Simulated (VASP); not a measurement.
# BiPd (P6_3/mmc) in VASP: a series of runs

The runs below take BiPd through single point, with PBEsol.

Program: VASP 6.6.1. These are calculated values, not measurements. Logs are shortened: lines on timing, memory, paths and dates and some standing lists are left out, and cuts for length are marked.

## 1. The cell of the first run

It takes space group P6_3/mmc (No. 194, hexagonal). The conventional cell has a = 4.230 Å, b = 4.230 Å, c = 5.747 Å, α = 90.00°, β = 90.00°, γ = 120.00°. Within 3.8 Å of Bi (site symmetry -6m2) lie 6 Pd at 2.83 Å and 6 Bi at 3.77 Å. Within 3.7 Å of Pd (site symmetry -3m) lie 6 Bi at 2.83 Å and 2 Pd at 2.87 Å.

## 2. Single point, PBEsol (zz strain of +1 %)

File INCAR:

```
PREC = Accurate
ENCUT = 520
EDIFF = 1E-6
ISMEAR = -1
SIGMA = 0.03
LREAL = False
LASPH = True
NELM = 80
ALGO = Normal
ISIF = 2
LWAVE = False
LCHARG = False
GGA = PS
NBANDS = 33
```

File KPOINTS:

```
regular mesh
0
Gamma
  9 9 6
```

File POSCAR:

```
BiPd
1.0
    4.2300011007      0.0000000000      0.0000000000
   -2.1150005504      3.6632884113      0.0000000000
    0.0000000000      0.0000000000      5.7469000000
Bi Pd
2 2
Direct
    0.3333333333      0.6666666667      0.2500000000
    0.6666666667      0.3333333333      0.7500000000
    0.0000000000      0.0000000000      0.0000000000
    0.0000000000      0.0000000000      0.5000000000
```

Potentials or basis: VASP PAW PBE potentials, release 64 (Bi_d, Pd).

Command:

```sh
> cat potpaw_PBE.64/Bi_d/POTCAR potpaw_PBE.64/Pd/POTCAR > POTCAR
> mpirun -np 1 vasp_std > vasp.out
```

OUTCAR:

```text
PREC = Accurate
   ENCUT = 520
   EDIFF = 1E-6
   ISMEAR = -1
   LREAL = False
   LASPH = True
   NELM = 80
   ISIF = 2
   GGA = PS

 ion  position               nearest neighbor table
   1  0.333  0.667  0.250-   3 2.83   4 2.83   3 2.83   4 2.83   3 2.83   4 2.83   2 3.77   2 3.77
                             2 3.77   2 3.77   2 3.77   2 3.77
   2  0.667  0.333  0.750-   3 2.83   4 2.83   3 2.83   4 2.83   3 2.83   4 2.83   1 3.77   1 3.77
                             1 3.77   1 3.77   1 3.77   1 3.77
   3  0.000  0.000  0.000-   1 2.83   2 2.83   2 2.83   1 2.83   2 2.83   1 2.83   4 2.87   4 2.87

   4  0.000  0.000  0.500-   1 2.83   2 2.83   2 2.83   1 2.83   2 2.83   1 2.83   3 2.87   3 2.87

  LATTYP: Found a hexagonal cell.
 ALAT       =     4.2300011007
 C/A-ratio  =     1.3586048474

  Lattice vectors:

 A1 = (   4.2300011007,   0.0000000000,   0.0000000000)
 A2 = (  -2.1150005504,   3.6632884113,   0.0000000000)
 A3 = (   0.0000000000,   0.0000000000,   5.7469000000)

Analysis of symmetry for initial positions (statically):
=====================================================================
 Subroutine PRICEL returns:
 Original cell was already a primitive cell.

 Routine SETGRP: Setting up the symmetry group for a
 hexagonal supercell.

 Subroutine GETGRP returns: Found 24 space group operations
 (whereof 12 operations were pure point group operations)
 out of a pool of 24 trial point group operations.

The static configuration has the point symmetry D_3d.
 The point group associated with its full space group is D_6h.

Analysis of symmetry for dynamics (positions and initial velocities):
=====================================================================
 Subroutine PRICEL returns:
 Original cell was already a primitive cell.

 Routine SETGRP: Setting up the symmetry group for a
 hexagonal supercell.

 Subroutine GETGRP returns: Found 24 space group operations
 (whereof 12 operations were pure point group operations)
 out of a pool of 24 trial point group operations.

The dynamic configuration has the point symmetry D_3d.
 The point group associated with its full space group is D_6h.

 Subroutine INISYM returns: Found 24 space group operations
 (whereof 12 operations are pure point group operations),
 and found     1 'primitive' translations

----------------------------------------------------------------------------------------

                                     Primitive cell

  volume of cell :      89.0523

  direct lattice vectors                    reciprocal lattice vectors
[... 88 lines left out ...]
   LASPH  =      T    aspherical Exc in radial PAW
   ENCUT  =  520.0 eV  38.22 Ry    6.18 a.u.   7.86  7.86 10.69*2*pi/ulx,y,z
   NELM   =     80;   NELMIN=  2; NELMDL= -5     # of ELM steps
   EDIFF  = 0.1E-05   stopping-criterion for ELM
   LREAL  =      F    real-space projection
   EDIFFG = 0.1E-04   stopping-criterion for IOM
   NSW    =      0    number of steps for IOM
   IBRION =     -1    ionic relax: 0-MD 1-quasi-New 2-CG
   NFREE  =      0    steps in history (QN), initial steepest desc. (CG)
   ISIF   =      2    stress and relaxation
   ISYM   =      2    0-nonsym 1-usesym 2-fastsym
   POTIM  = 0.5000    time-step for ionic-motion
   TEBEG  =    0.0;   TEEND  =   0.0 temperature during run
   PSTRESS=    0.0 pullay stress
   NELECT =      50.0000    total number of electrons
   NUPDOWN=      -1.0000    fix difference up-down
   EMIN   =  10.00;   EMAX   =-10.00  energy-range for DOS
   EFERMI =   0.00;   METHOD = LEGACY
   ISMEAR =    -1;   SIGMA  =   0.03  broadening in eV -4-tet -1-fermi 0-gaus
   EFERMI_NEDOS =   21; number of points for ismear=-14 and -15
   IALGO  =     38    algorithm
   IMIX   =      4    mixing-type and parameters
     AMIX     =   0.40;   BMIX     =  1.00
     AMIX_MAG =   1.60;   BMIX_MAG =  1.00
  volume/ion in A,a.u.               =      22.26       150.24
  Fermi-wavevector in a.u.,A,eV,Ry     =   1.350568  2.552203 24.817484  1.824034
  Thomas-Fermi vector in A             =   2.478062
   LORBIT       =      0    0 simple, 1 ext, 2 COOP (PROOUT), +10 PAW based schemes
   GGA     = PS    functional components
   LHFCALC =     F    Hartree Fock is set to
   AEXX    =    0.0000 exact exchange contribution
   IVDW    =     0    specifies the selected vdW correction
   LEPSILON=     F    determine dielectric tensor
   LRPA    =     F    only Hartree local field effects (RPA)
 non-spin polarized calculation
  energy-cutoff  :      520.00
  volume of cell :       89.05
 maximum number of plane-waves:      2421
 NGX is ok and might be reduce to    32
   NGX = 15   NGY = 15   NGZ = 21

 number of electron      49.9999998 magnetization

 Free energy of the ion-electron system (eV)
  ---------------------------------------------------
  ext. energy  EPLUGINS =         0.00000000
  ---------------------------------------------------
  free energy    TOTEN  =       -21.80491487 eV

  energy without entropy =      -21.79637466  energy(sigma->0) =      -21.80064477

 E-fermi :   8.7322     XC(G=0): -11.4655

 val. band max:        8.7224016743   @ k =   0.4444   0.1111   0.1667
 cond. band min:       8.7511777547   @ k =   0.1111   0.0000   0.3333
 fundamental gap:      0.0287760803
 Fermi energy:         8.7322096247

 k-point     1 :       0.0000    0.0000    0.0000
  band No.  band energies     occupation
      1     -14.0511      2.00000
      2     -14.0511      2.00000
      3     -14.0108      2.00000
      4     -14.0108      2.00000
      5     -14.0089      2.00000
      6     -14.0032      2.00000
[... 853 lines left out ...]
     32      17.2296      0.00000
     33      17.9706      0.00000

 [... further k-points ...]
[... 5 lines left out ...]
  --------------------------------------------------------------------------------------
  -------------------------------------------------------------------------------------
  Total       -0.2025388     -0.2025388     -0.9143278      0.0000000      0.0000000      0.0000000
  in kB       -3.6439598     -3.6439598    -16.4500524      0.0000000      0.0000000      0.0000000
  external PRESSURE =      -7.9126573 kB  Pullay stress =       0.0000000 kB

 VOLUME and BASIS-vectors are now :
 -----------------------------------------------------------------------------
  energy-cutoff  :      520.00
  volume of cell :       89.05
      direct lattice vectors                 reciprocal lattice vectors
     4.230001101  0.000000000  0.000000000     0.236406558  0.136489390  0.000000000
    -2.115000550  3.663288411  0.000000000     0.000000000  0.272978780  0.000000000
     0.000000000  0.000000000  5.746900000     0.000000000  0.000000000  0.174006856

 POSITION                                       TOTAL-FORCE (eV/Angst)
 -----------------------------------------------------------------------------------
     -0.00000      2.44219      1.43673        -0.000000     -0.000000      0.000000
      2.11500      1.22110      4.31018         0.000000      0.000000      0.000000
      0.00000      0.00000      0.00000        -0.000000     -0.000000     -0.000000
      0.00000      0.00000      2.87345        -0.000000     -0.000000     -0.000000
 -----------------------------------------------------------------------------------
    total drift:                               -0.000000      0.000000      0.000000

  FREE ENERGIE OF THE ION-ELECTRON SYSTEM (eV)
  ---------------------------------------------------
  free  energy   TOTEN  =       -21.8049148746 eV

  energy  without entropy=      -21.7963746574  energy(sigma->0) =      -21.80064477
```

It took 66 s on 1 thread of AMD EPYC 9R45 (Zen 5), shared host; peak memory 0.25 GiB.

What came out:

```yaml
Free_energy: -21.8049 eV
Pressure: -0.8 GPa
Band_gap_on_the_k_mesh: zero (bands 25 and 26 overlap by 3.95 eV)
```

Stress tensor (GPa, compression positive):
```
-0.36  0.00  0.00
 0.00 -0.36  0.00
 0.00  0.00 -1.65
```

Levels at points of the mesh, in eV from the Fermi level:
```
           k point  band 22  band 23  band 24  band 25  band 26  band 27  band 28  band 29
(0.00, 0.00, 0.00)    -2.05    -0.02     0.92     0.92     2.97     3.01     3.19     3.19
(0.00, 0.00, 0.50)    -2.85    -0.86    -0.86     2.41     2.41     2.41     2.41     5.15
```

Caveat: the cell differs from its parent crystal (zz strain of +1 %); the PAW data sets were made with another functional, which shifts forces and pressure a little; spin-orbit coupling is left out, which moves the levels of the heavy elements.

## 3. Single point, PBEsol (zz strain of +2 %)

File INCAR:

```
SYSTEM = BiPd
ALGO = Normal
EDIFF = 1E-6
ENCUT = 520
GGA = PS
ISIF = 2
ISMEAR = -1
LASPH = .TRUE.
LCHARG = .FALSE.
LREAL = .FALSE.
LWAVE = .FALSE.
NBANDS = 33
NELM = 80
PREC = Accurate
SIGMA = 0.03
```

File KPOINTS:

```
k-points
0
G
  9 9 6
  0 0 0
```

POSCAR, as its differences from that of step 2:

```diff
@@ -4,3 +4,3 @@
    -2.1150005504      3.6632884113      0.0000000000
-    0.0000000000      0.0000000000      5.7469000000
+    0.0000000000      0.0000000000      5.8038000000
 Bi Pd
```

Potentials or basis: VASP PAW PBE potentials, release 64 (Bi_d, Pd).

Command:

```sh
> cat potpaw_PBE.64/Bi_d/POTCAR potpaw_PBE.64/Pd/POTCAR > POTCAR
> mpirun -np 1 vasp_std > vasp.out
```

Run time: 65 s. Hardware: 1 thread of AMD EPYC 9R45 (Zen 5), shared host; peak memory 0.25 GiB.

The run converged. Its results:

| Quantity | Value |
| --- | --- |
| Free energy | -21.7929 eV |
| Pressure | -1.7 GPa |
| Band gap on the k mesh | zero (bands 25 and 26 overlap by 3.92 eV) |

Stress tensor (GPa, compression positive):
```
-1.16  0.00  0.00
 0.00 -1.16  0.00
 0.00  0.00 -2.90
```

Levels at points of the mesh, in eV from the Fermi level:
| k point | band 21 | band 22 | band 23 | band 24 | band 25 | band 26 | band 27 | band 28 | band 29 | band 30 |
| --- | --- | --- | --- | --- | --- | --- | --- | --- | --- | --- |
| (0.00, 0.00, 0.00) | -2.05 | -2.05 | -0.08 | 0.95 | 0.95 | 2.95 | 3.02 | 3.20 | 3.20 | 3.56 |
| (0.00, 0.00, 0.50) | -2.81 | -2.81 | -0.88 | -0.88 | 2.41 | 2.41 | 2.41 | 2.41 | 5.11 | 5.11 |

Caveat: the cell differs from its parent crystal (zz strain of +2 %); the PAW data sets were made with another functional, which shifts forces and pressure a little; spin-orbit coupling is left out, which moves the levels of the heavy elements.

## 4. Single point, PBEsol (22.48 Å³/atom)

This run uses another cell than the first one, of 22.48 Å³/atom.

File INCAR:

```
ALGO = Normal
EDIFF = 1E-6
ENCUT = 520
GGA = PS
ISIF = 2
ISMEAR = -1
LASPH = T
LCHARG = F
LREAL = F
LWAVE = F
NBANDS = 33
NELM = 100
PREC = Accurate
SIGMA = 0.03
```

File KPOINTS:

```
k-points
0
Gamma
  9 9 6
```

File POSCAR:

```
BiPd
1.0
    4.2580151694      0.0000000000      0.0000000000
   -2.1290075848      3.6875493065      0.0000000000
    0.0000000000      0.0000000000      5.7276832174
Bi Pd
2 2
Direct
    0.3333333333      0.6666666667      0.2500000000
    0.6666666667      0.3333333333      0.7500000000
    0.0000000000      0.0000000000      0.0000000000
    0.0000000000      0.0000000000      0.5000000000
```

Command:

```sh
> cat potpaw_PBE.64/Bi_d/POTCAR potpaw_PBE.64/Pd/POTCAR > POTCAR
> mpirun -np 1 vasp_std > vasp.out
```

Wall time 73 s (1 thread of AMD EPYC 9R45 (Zen 5), shared host); peak memory 0.25 GiB.

Results (log left out):

```yaml
Free_energy: -21.8022 eV
Pressure: -1.8 GPa
Band_gap_on_the_k_mesh: zero (bands 25 and 26 overlap by 3.88 eV)
```

Stress tensor (GPa, compression positive):
```
-1.49  0.00  0.00
 0.00 -1.49  0.00
 0.00  0.00 -2.32
```

Levels at points of the mesh, in eV from the Fermi level:
| k point | band 23 | band 24 | band 25 | band 26 | band 27 | band 28 |
| --- | --- | --- | --- | --- | --- | --- |
| (0.00, 0.00, 0.00) | 0.05 | 0.89 | 0.89 | 2.93 | 3.02 | 3.12 |
| (0.00, 0.00, 0.50) | -0.85 | -0.85 | 2.37 | 2.37 | 2.37 | 2.37 |

Caveat: the PAW data sets were made with another functional, which shifts forces and pressure a little; spin-orbit coupling is left out, which moves the levels of the heavy elements.

## 5. The runs side by side

| cell | gap on the mesh (eV) | pressure (GPa) |
| --- | --- | --- |
| a = 4.230, b = 4.230, c = 5.747 Å, angles 90.0, 90.0, 120.0°, 4 atoms | none | -0.8 |
| a = 4.230, b = 4.230, c = 5.804 Å, angles 90.0, 90.0, 120.0°, 4 atoms | none | -1.7 |
| a = 4.258, b = 4.258, c = 5.728 Å, angles 90.0, 90.0, 120.0°, 4 atoms | none | -1.8 |

Alike in all rows: task single point; level PBEsol; potentials or basis VASP PAW PBE potentials, release 64 (Bi_d, Pd); no spin polarisation; k mesh 9 × 9 × 6; cutoff (eV) 520; smearing fermi-dirac 0.03 eV.

Caveats: the PAW data sets were made with another functional, which shifts forces and pressure a little; spin-orbit coupling is left out, which moves the levels of the heavy elements.

Absolute energies hang on the potentials; compare differences alone.

The gap in the log of VASP goes by the Fermi energy; the results here count the filled bands.